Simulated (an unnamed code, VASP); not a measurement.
**B (Boron): VASP beside the unnamed code**

Wanted: the spread between two codes on one cell, functional and k mesh.

Calculated with the unnamed code; plane waves, with VASP 6.6.1 beside it; single point at PBEsol, single point at PBE and single point at LDA.

## 1. Starting point

Symmetry: R-3m, No. 166, trigonal system. Conventional cell: a = 4.918 Å, b = 4.918 Å, c = 12.581 Å, α = 90.00°, β = 90.00°, γ = 120.00°. Nearest to B lie 5 B at 1.79 to 1.81 Å. Nearest to B lie 6 B at 1.67 to 1.81 Å.

## 2. The unnamed code: single point, PBEsol

The unnamed code runs on its default PAW (the set named soft_2) files.

With cell and atoms fixed, the geometry can't cause a difference; cores, projectors, grids and the points listed under the comparison can.

The input, input.yaml:

```yaml
crystal:
  lattice:
    - [2.45895, 1.4196754444, 4.1935]
    - [-2.45895, 1.4196754444, 4.1935]
    - [0.0, -2.8393508888, 4.1935]
  atoms:
    - { symbol: B, position: [0.77882, 0.77882, 0.3694] }
    - { symbol: B, position: [0.3694, 0.77882, 0.77882] }
    - { symbol: B, position: [0.77882, 0.3694, 0.77882] }
    - { symbol: B, position: [0.6306, 0.22118, 0.22118] }
    - { symbol: B, position: [0.22118, 0.22118, 0.6306] }
    - { symbol: B, position: [0.22118, 0.6306, 0.22118] }
    - { symbol: B, position: [0.98981, 0.98981, 0.34639] }
    - { symbol: B, position: [0.34639, 0.98981, 0.98981] }
    - { symbol: B, position: [0.98981, 0.34639, 0.98981] }
    - { symbol: B, position: [0.65361, 0.01019, 0.01019] }
    - { symbol: B, position: [0.01019, 0.01019, 0.65361] }
    - { symbol: B, position: [0.01019, 0.65361, 0.01019] }
hamiltonian:
  xc: pbesol
  pseudopotentials: { kind: paw }
kpoints:
  mp_grid: { grid: [6, 6, 6] }
scf:
  occupations: { method: gaussian, width: 0.05 }
  n_extra_bands: 7
output:
  forces: true
  stress: true
  eigenvalues: true
```

On the command line:

```
dft run input.yaml --threads 4 --pin off --max-ram 9216MiB --backend cpu --events-out ev --progress --plain --runs-dir out
```

Numbers of over 12 decimals in the logs are rounded to 6 here.

Log:

```text
scf.n_extra_bands = 7 over 18 filled bands (N_el = 36.0): the run solves 25 bands
Engine: dft, aarch64-unknown-linux-gnu
Pseudopotentials: kind: paw
Pseudopotential: B, paw, valence charge 3, recommended cutoff 420 eV (normal), B.paw
Functional definition: PBEsol
  exchange = pbesol_x
  correlation = pbesol_c
Crystal: 12 atoms, lattice volume = 87.835 Å³
Basis set: ecut = 420 eV, 1731 PW (Γ), exchange–correlation on 72×72×72 points (8 copies of the dense FFT grid, shifted against one another)
Bands: 25, of which v1, the nominal top of the filled ones, is band 18 counted from 1 (17 counted from 0)
Symmetry: 12 space group operations
Space group: R-3m (ITA 166), of the structure as read, at distance tolerance 4.4e-5 Å
k-points: 32 of 216
Non-local potential: B, projectors of the file, l = 0: 2, l = 1: 2, l = 2: 1
PAW form: soft (Blöchl's): semilocal exchange-correlation on the pseudo side does not see the compensation charge
PAW frozen core: B, regenerated for the run's functional, and the local potential with it (the file was generated under x = pbe(κ = 0.804, μ = 0.219515), c = pbe(β = 0.066725))
PAW one-centre angular grid: B, 110 points (default); XC on 64 Gauss nodes
Initial density: superposition of atomic densities (neutral atoms: chi_scale 0, normalization atom), corrected by the library's trained network
Initial wavefunctions: pseudopotential atomic-orbital guess
Functional: x = pbesol(κ = 0.804, μ = 0.123457), c = pbesol(β = 0.046)
SCF iter   1: F=—  HF=-1831.993571 eV  |F-HF|=—  |Δ(HF+E_count)|=         —  Δρ=6.43e-3  dr2=3.12e-2  ethr=1.77e-3  ⟨swp⟩=6.8  Hψ=4297  notcnv=0  defer=2
preconditioner: auto → none  [insulator: Δε(μ)=1.447 eV  Ē_g=10.660 eV  σ=0.050 eV  W_gap=1.00  n_scr=14 (ndim 8)  ℏωp=23.8 eV  f_vac=0.000  D(μ)=0.00/eV (n_scr^D=0)  ε∞_Penn≈6.0]
SCF iter   2: F=—  HF=-1831.983974 eV  |F-HF|=—  |Δ(HF+E_count)|=   9.60e-3  Δρ=2.72e-3  dr2=3.90e-3  ethr=8.67e-5  ⟨swp⟩=2.5  Hψ=1619  notcnv=0  defer=26
SCF iter   3: F=—  HF=-1831.983199 eV  |F-HF|=—  |Δ(HF+E_count)|=   7.75e-4  Δρ=4.89e-4  dr2=2.68e-4  ethr=1.08e-5  ⟨swp⟩=2.8  Hψ=1452  notcnv=0  defer=26
SCF iter   4: F=—  HF=-1831.983161 eV  |F-HF|=—  |Δ(HF+E_count)|=   3.81e-5  Δρ=2.43e-4  dr2=6.39e-5  ethr=7.44e-7  ⟨swp⟩=2.0  Hψ=1271  notcnv=0  defer=26
SCF iter   5: F=—  HF=-1831.983146 eV  |F-HF|=—  |Δ(HF+E_count)|=   1.44e-5  Δρ=8.17e-5  dr2=5.55e-6  ethr=1.77e-7  ⟨swp⟩=2.6  Hψ=1203  notcnv=0  defer=26
SCF iter   6: F=—  HF=-1831.983145 eV  |F-HF|=—  |Δ(HF+E_count)|=   6.70e-7  Δρ=1.64e-5  dr2=2.12e-7  ethr=1.54e-8  ⟨swp⟩=2.3  Hψ=1201  notcnv=0  defer=26
SCF iter   7: F=-1831.983145 eV  HF=-1831.983145 eV  |F-HF|=1.15e-9  |Δ(HF+E_count)|=   1.38e-8  Δρ=2.82e-6  dr2=5.20e-9  ethr=2.78e-10  ⟨swp⟩=9.4  Hψ=3584  notcnv=0
SCF 1 converged in 7 iterations: F = -1831.983145 eV  dr2 = 5.20e-9
  greatest PAW one-centre occupation: 0.545 electrons in one spin orbital (limit 2), on the B atom at site 11 (counted from 0), in its partial waves of l = 0
SCF converged after 7 iterations
Free energy (F): -1831.983145 eV
Harris-Foulkes:  -1831.983145 eV  (|F-HF|=1.15e-9)
Internal energy: -1831.983145 eV  (E = F + TS)
E sigma→0 (E₀):  -1831.983145 eV
Fermi energy:    9.641596 eV
--- Per-component energies (eV) ---
  E_band       = 88.900687
  E_kinetic    = 593.764392
  E_local      = -367.563366  (includes V_loc(G=0)·N_el)
  E_nonlocal   = 135.481345
  E_hartree    = 109.839351
  E_xc         = -386.129895
  E_vxc        = -460.153147  (∫ρ·V_xc dr)
  E_paw        = -905.573440  (= ΣΔE_a)
  E_vpaw       = -32.307431  (= ΣTr[D̂ρ^β])
  E_aug_tail   = -0.000034  (compensation charges beyond the density's cutoff)
  E_ewald      = -1011.978030
  E_core_change = 0.176531  (= ΣΔE_core)
  E_smearing   = -0.000000  (= −TS)
  E_closure    = 0.000000  (closes the sum)
  Σ components = -1831.983145   (vs F -1831.983145, Δ=0.00e0)
--- Forces (eV/Å), atoms counted from 1 ---
  atom   1  B      0.00000000     0.08910000     0.04199938
  atom   2  B     -0.07716286    -0.04455000     0.04199938
  atom   3  B      0.07716286    -0.04455000     0.04199938
  atom   4  B      0.07716286     0.04455000    -0.04199938
  atom   5  B      0.00000000    -0.08910000    -0.04199938
  atom   6  B     -0.07716286     0.04455000    -0.04199938
  atom   7  B      0.00000000     0.12388578    -0.17723620
  atom   8  B     -0.10728823    -0.06194289    -0.17723620
  atom   9  B      0.10728823    -0.06194289    -0.17723620
  atom  10  B      0.10728823     0.06194289     0.17723620
  atom  11  B      0.00000000    -0.12388578     0.17723620
  atom  12  B     -0.10728823     0.06194289     0.17723620
  max |Σ_I F_I| component: 8.33e-17 eV/Å
--- Stress (GPa, compression-positive) ---
       -5.493058      -0.000000      -0.000000
       -0.000000      -5.493058       0.000000
       -0.000000       0.000000      -4.686878
  P = ⅓ Tr σ = -5.2243 GPa (-52.243 kbar)
--- Band table (eV; the first three rows and the last of 32) ---
  k-point 0: bands = [... 14 lower, 7.5474, 8.0824, 8.0824, 8.5802, 10.3439, 13.3956, 13.3956, 13.6050, ... 3 higher]
  k-point 1: bands = [... 14 lower, 7.2254, 7.6081, 7.7069, 8.2409, 10.5932, 12.3738, 12.8457, 14.1474, ... 3 higher]
  k-point 2: bands = [... 14 lower, 6.4072, 6.5723, 6.8974, 8.3049, 10.9402, 12.5253, 12.7353, 13.2141, ... 3 higher]
  k-point 31: bands = [... 14 lower, 5.9624, 7.0745, 7.0745, 8.9400, 11.5040, 11.6538, 11.6538, 13.7749, ... 3 higher]
```

The job ended after 1.3 s (4 threads of Arm Neoverse V2, shared host; peak memory 0.39 GiB; 4.7 s of CPU time).

The run ends at a pressure of -5.22 GPa, with forces up to 0.22 eV/Å.

## 3. VASP: single point, PBEsol

The same cell, functional, mesh and smearing now go to VASP, with its own data sets and cutoff.

Lines of VASP's logs that name or quote its potential files are left out.

The input, INCAR:

```
SYSTEM = B
PREC = Accurate
ENCUT = 420
EDIFF = 1E-05
NELM = 100
ISMEAR = 0
SIGMA = 0.05
LREAL = .FALSE.
ALGO = Normal
GGA = PS
NBANDS = 30
LORBIT = 11
LWAVE = .FALSE.
LCHARG = .FALSE.
KPAR = 16
```

The input, POSCAR:

```
B
1.0
    2.4589500000      1.4196754444      4.1935000000
   -2.4589500000      1.4196754444      4.1935000000
    0.0000000000     -2.8393508888      4.1935000000
B
12
Direct
    0.7788200000      0.7788200000      0.3694000000
    0.3694000000      0.7788200000      0.7788200000
    0.7788200000      0.3694000000      0.7788200000
    0.6306000000      0.2211800000      0.2211800000
    0.2211800000      0.2211800000      0.6306000000
    0.2211800000      0.6306000000      0.2211800000
    0.9898100000      0.9898100000      0.3463900000
    0.3463900000      0.9898100000      0.9898100000
    0.9898100000      0.3463900000      0.9898100000
    0.6536100000      0.0101900000      0.0101900000
    0.0101900000      0.0101900000      0.6536100000
    0.0101900000      0.6536100000      0.0101900000
```

The input, KPOINTS:

```
Automatic mesh
0
Gamma
6 6 6
0 0 0
```

The projector-augmented-wave data sets are B (PBE family, release 64).

On the command line:

```
mpirun -np 16 vasp_std
```

Log:

```text
[banner, memory and clock lines left out]
running   16 mpi-ranks, on    1 nodes
 distrk:  each k-point on    1 cores,   16 groups
 distr:  one band on    1 cores,    1 groups

 POSCAR found type information on POSCAR B
 POSCAR found :  1 types and      12 ions
|                                                                             |
|           W    W    AA    RRRRR   N    N  II  N    N   GGGG   !!!           |
|           W    W   A  A   R    R  NN   N  II  NN   N  G    G  !!!           |
|           W    W  A    A  R    R  N N  N  II  N N  N  G       !!!           |
|           W WW W  AAAAAA  RRRRR   N  N N  II  N  N N  G  GGG   !            |
|           WW  WW  A    A  R   R   N   NN  II  N   NN  G    G                |
|           W    W  A    A  R    R  N    N  II  N    N   GGGG   !!!           |
|                                                                             |
|     For optimal performance we recommend to set                             |
|       NCORE = 2 up to number-of-cores-per-socket                            |
|     NCORE specifies how many cores store one orbital (NPAR=cpu/NCORE).      |
|     This setting can greatly improve the performance of VASP for DFT.       |
|     The default, NCORE=1 might be grossly inefficient on modern             |
|     multi-core architectures or massively parallel machines. Do your        |
|     Unfortunately you need to use the default for GW and RPA                |
|     calculations (for HF NCORE is supported but not extensively tested      |
|     yet).                                                                   |
|                                                                             |

|                                                                             |
|               ----> ADVICE to this user running VASP <----                  |
|                                                                             |
|     You enforced a specific xc type in the INCAR file but a different       |
|     [... a line on the potential file left out ...]
|     I HOPE YOU KNOW WHAT YOU ARE DOING!                                     |
|                                                                             |

 LDA part: xc-table for (Slater+PW92), standard interpolation
 POSCAR, INCAR and KPOINTS ok, starting setup
 FFT: planning ... GRIDC
 FFT: planning ... GRID_SOFT
 FFT: planning ... GRID
 WAVECAR not read
 entering main loop
       N       E                     dE             d eps       ncg     rms          rms(c)
DAV:   1     0.479327615961E+02    0.47933E+02   -0.14496E+04  1920   0.924E+02
DAV:   2    -0.843401677828E+02   -0.13227E+03   -0.12567E+03  2428   0.191E+02
DAV:   3    -0.888786051616E+02   -0.45384E+01   -0.45055E+01  2576   0.323E+01
DAV:   4    -0.889089116900E+02   -0.30307E-01   -0.30276E-01  2512   0.277E+00
DAV:   5    -0.889092344128E+02   -0.32272E-03   -0.32267E-03  2520   0.277E-01    0.110E+01
DAV:   6    -0.852426266143E+02    0.36666E+01   -0.42903E+00  2242   0.103E+01    0.603E+00
DAV:   7    -0.844582739221E+02    0.78435E+00   -0.20589E+00  2412   0.679E+00    0.198E+00
DAV:   8    -0.844220739238E+02    0.36200E-01   -0.27402E-01  2292   0.265E+00    0.461E-01
DAV:   9    -0.844214392189E+02    0.63470E-03   -0.26748E-02  2314   0.883E-01    0.157E-01
DAV:  10    -0.844212306920E+02    0.20853E-03   -0.38673E-03  2302   0.341E-01    0.422E-02
DAV:  11    -0.844212444165E+02   -0.13724E-04   -0.25018E-04  2376   0.857E-02    0.168E-02
DAV:  12    -0.844212281413E+02    0.16275E-04   -0.55736E-05  2424   0.402E-02    0.567E-03
DAV:  13    -0.844212314914E+02   -0.33501E-05   -0.11307E-05  1768   0.164E-02
   1 F= -.84421231E+02 E0= -.84421231E+02  d E =-.852255E-18
```

Parts of OUTCAR (step 3):

```text
ion  position               nearest neighbor table
   1  0.779  0.779  0.369-   4 1.79   6 1.79   7 1.80  10 1.81  12 1.81   3 2.01   2 2.01
   2  0.369  0.779  0.779-   6 1.79   5 1.79   8 1.80  12 1.81  11 1.81   1 2.01   3 2.01
   3  0.779  0.369  0.779-   4 1.79   5 1.79   9 1.80  10 1.81  11 1.81   1 2.01   2 2.01
   4  0.631  0.221  0.221-   3 1.79   1 1.79  10 1.80   9 1.81   7 1.81   5 2.01   6 2.01
   5  0.221  0.221  0.631-   2 1.79   3 1.79  11 1.80   9 1.81   8 1.81   6 2.01   4 2.01
   6  0.221  0.631  0.221-   2 1.79   1 1.79  12 1.80   8 1.81   7 1.81   5 2.01   4 2.01
   7  0.990  0.990  0.346-  11 1.67   9 1.75   8 1.75   1 1.80   6 1.81   4 1.81
   8  0.346  0.990  0.990-  10 1.67   7 1.75   9 1.75   2 1.80   6 1.81   5 1.81
   9  0.990  0.346  0.990-  12 1.67   7 1.75   8 1.75   3 1.80   4 1.81   5 1.81
  10  0.654  0.010  0.010-   8 1.67  11 1.75  12 1.75   4 1.80   3 1.81   1 1.81
  11  0.010  0.010  0.654-   7 1.67  10 1.75  12 1.75   5 1.80   2 1.81   3 1.81
  12  0.010  0.654  0.010-   9 1.67  11 1.75  10 1.75   6 1.80   2 1.81   1 1.81

  LATTYP: Found a trigonal (rhomboedric) cell.
 ALAT       =     5.0643218421
 COS(alpha) =     0.5284944640

 Subroutine GETGRP returns: Found 12 space group operations
 (whereof 12 operations were pure point group operations)

The static configuration has the point symmetry D_3d.

 Found     32 irreducible k-points:

   k-points           NKPTS =     32   k-points in BZ     NKDIM =     32   number of bands    NBANDS=     30

   dimension x,y,z NGX =    36 NGY =   36 NGZ =   36
   dimension x,y,z NGXF=    72 NGYF=   72 NGZF=   72

   ENCUT  =  420.0 eV  30.87 Ry    5.56 a.u.   8.46  8.46  8.46*2*pi/ulx,y,z

   NELECT =      36.0000    total number of electrons

 k-points in reciprocal lattice and weights: Automatic mesh
   0.00000000  0.00000000  0.00000000       0.005
   0.16666667 -0.00000000  0.00000000       0.028
   0.33333333 -0.00000000  0.00000000       0.028
   0.50000000  0.00000000 -0.00000000       0.014
   0.16666667  0.16666667  0.00000000       0.028
   0.33333333  0.16666667 -0.00000000       0.056
   0.50000000  0.16666667  0.00000000       0.056
  -0.33333333  0.16666667 -0.00000000       0.056
  -0.16666667  0.16666667  0.00000000       0.028
[...]
-0.33333333  0.50000000  0.33333333       0.028
   0.50000000  0.50000000  0.50000000       0.005

 average (electrostatic) potential at core
       1 -27.1192       2 -27.1192       3 -27.1192       4 -27.1192       5 -27.1192
       6 -27.1192       7 -25.6570       8 -25.6570       9 -25.6570      10 -25.6570
      11 -25.6570      12 -25.6570

 E-fermi :   6.0933

 k-point     1 :       0.0000    0.0000    0.0000
  band No.  band energies     occupation
    ...
     14       1.3487      2.00000
     15       4.4146      2.00000
     16       4.9599      2.00000
     17       4.9599      2.00000
     18       5.4468      2.00000
     19       7.2093      0.00000
     20      10.2563      0.00000
     21      10.2563      0.00000
     22      10.4690      0.00000
     23      10.4690      0.00000
    ...

 k-point     2 :       0.1667   -0.0000    0.0000
  band No.  band energies     occupation
    ...
     14       2.0774      2.00000
     15       4.0959      2.00000
     16       4.4760      2.00000
     17       4.5800      2.00000
     18       5.1166      2.00000
     19       7.4577      0.00000
     20       9.2366      0.00000
     21       9.7075      0.00000
     22      11.0100      0.00000
     23      11.4799      0.00000
    ...

 k-point     3 :       0.3333   -0.0000    0.0000
  band No.  band energies     occupation
    ...
     14       2.6383      2.00000
     15       3.2791      2.00000
     16       3.4354      2.00000
     17       3.7650      2.00000
     18       5.1825      2.00000
     19       7.8040      0.00000
     20       9.3906      0.00000
     21       9.5983      0.00000
     22      10.0778      0.00000
     23      11.0596      0.00000
    ...

  Total       -2.7613787     -2.7613787     -2.2498400      0.0000000      0.0000000      0.0000000
  in kB      -50.3697604    -50.3697604    -41.0388841      0.0000000      0.0000000      0.0000000
  external PRESSURE =     -47.2594683 kB  Pullay stress =       0.0000000 kB

  energy-cutoff  :      420.00
  volume of cell :       87.83
      direct lattice vectors                 reciprocal lattice vectors
     2.458950000  1.419675444  4.193500000     0.203338823  0.117397724  0.079488097
    -2.458950000  1.419675444  4.193500000    -0.203338823  0.117397724  0.079488097
     0.000000000 -2.839350889  4.193500000     0.000000000 -0.234795449  0.079488097

 POSITION                                       TOTAL-FORCE (eV/Angst)
 -----------------------------------------------------------------------------------
      0.00000      1.16249      8.08104         0.000000      0.052977      0.032317
     -1.00674     -0.58124      8.08104        -0.045880     -0.026489      0.032317
      1.00674     -0.58124      8.08104         0.045880     -0.026489      0.032317
      1.00674      0.58124      4.49946         0.045880      0.026489     -0.032317
      0.00000     -1.16249      4.49946         0.000000     -0.052977     -0.032317
     -1.00674      0.58124      4.49946        -0.045880      0.026489     -0.032317
      0.00000      1.82690      9.75412         0.000000      0.120054     -0.185839
     -1.58214     -0.91345      9.75412        -0.103970     -0.060027     -0.185839
      1.58214     -0.91345      9.75412         0.103970     -0.060027     -0.185839
      1.58214      0.91345      2.82638         0.103970      0.060027      0.185839
      0.00000     -1.82690      2.82638         0.000000     -0.120054      0.185839
     -1.58214      0.91345      2.82638        -0.103970      0.060027      0.185839
 -----------------------------------------------------------------------------------
    total drift:                               -0.000000      0.000000      0.000000

  FREE ENERGIE OF THE ION-ELECTRON SYSTEM (eV)
  ---------------------------------------------------
  free  energy   TOTEN  =       -84.4212314914 eV

  energy  without entropy=      -84.4212314914  energy(sigma->0) =      -84.42123149

 total charge
# of ion       s       p       d       tot
------------------------------------------
    1        0.652   1.274   0.000   1.926
    2        0.652   1.274   0.000   1.926
    3        0.652   1.274   0.000   1.926
    4        0.652   1.274   0.000   1.926
    5        0.652   1.274   0.000   1.926
    6        0.652   1.274   0.000   1.926
    7        0.701   1.384   0.000   2.085
    8        0.701   1.384   0.000   2.085
    9        0.701   1.384   0.000   2.085
   10        0.701   1.384   0.000   2.085
   11        0.701   1.384   0.000   2.085
   12        0.701   1.384   0.000   2.085
--------------------------------------------------
tot          8.119  15.947   0.000  24.066

[... 3 further parts left out ...]
```

The run ends at a pressure of -4.73 GPa, with forces up to 0.22 eV/Å.

## 4. Comparison

Known differences besides the potentials themselves: the unnamed code makes its cores anew for this functional, VASP keeps those of its PBE data sets; VASP leaves aspherical gradient terms in its spheres out (LASPH is not set), the unnamed code keeps them. Total energies have different zeros and are not compared.

The two programs side by side:

```
                                        quantity  unnamed  VASP  difference
                                  pressure (GPa)   -5.22  -4.73       -0.50
pressure without the unnamed code's Pulay correction (GPa)   -5.56  -4.73       -0.84
                          gap on the k mesh (eV)   1.404  1.402      +0.002
```

Forces on 9 of the 12 atoms, those with the largest forces and the largest differences (eV/Å; atoms numbered as in POSCAR):

```
atom         unnamed x, y, z            VASP x, y, z
  B1     0.000, 0.089, 0.042     0.000, 0.053, 0.032
  B5   0.000, -0.089, -0.042   0.000, -0.053, -0.032
  B6   -0.077, 0.045, -0.042   -0.046, 0.026, -0.032
  B7    0.000, 0.124, -0.177    0.000, 0.120, -0.186
  B8  -0.107, -0.062, -0.177  -0.104, -0.060, -0.186
  B9   0.107, -0.062, -0.177   0.104, -0.060, -0.186
 B10     0.107, 0.062, 0.177     0.104, 0.060, 0.186
 B11    0.000, -0.124, 0.177    0.000, -0.120, 0.186
 B12    -0.107, 0.062, 0.177    -0.104, 0.060, 0.186
```

The forces differ by 16 meV/Å r.m.s., which is 16.8 % of the r.m.s. force of 0.09 eV/Å (both taken over all components). A gap on the mesh is an upper bound, since the band edges may lie between its points. The unnamed code's pressure holds a Pulay correction of 0.34 GPa; VASP's holds none.

[end of part 1 of 2]

[Lines on the potential files, build, host, timing and source positions are cut from VASP's logs without a mark.]

[Logs are printed without paths, hosts, clocks, repeated set-up lines and the standing remarks that a program may print on its own settings, such as how far it seeks lower states.]

[Hosts, paths, dates, database ids (printed as entryN), source tags and the programs' standing remarks are cut or masked in the printed files.]
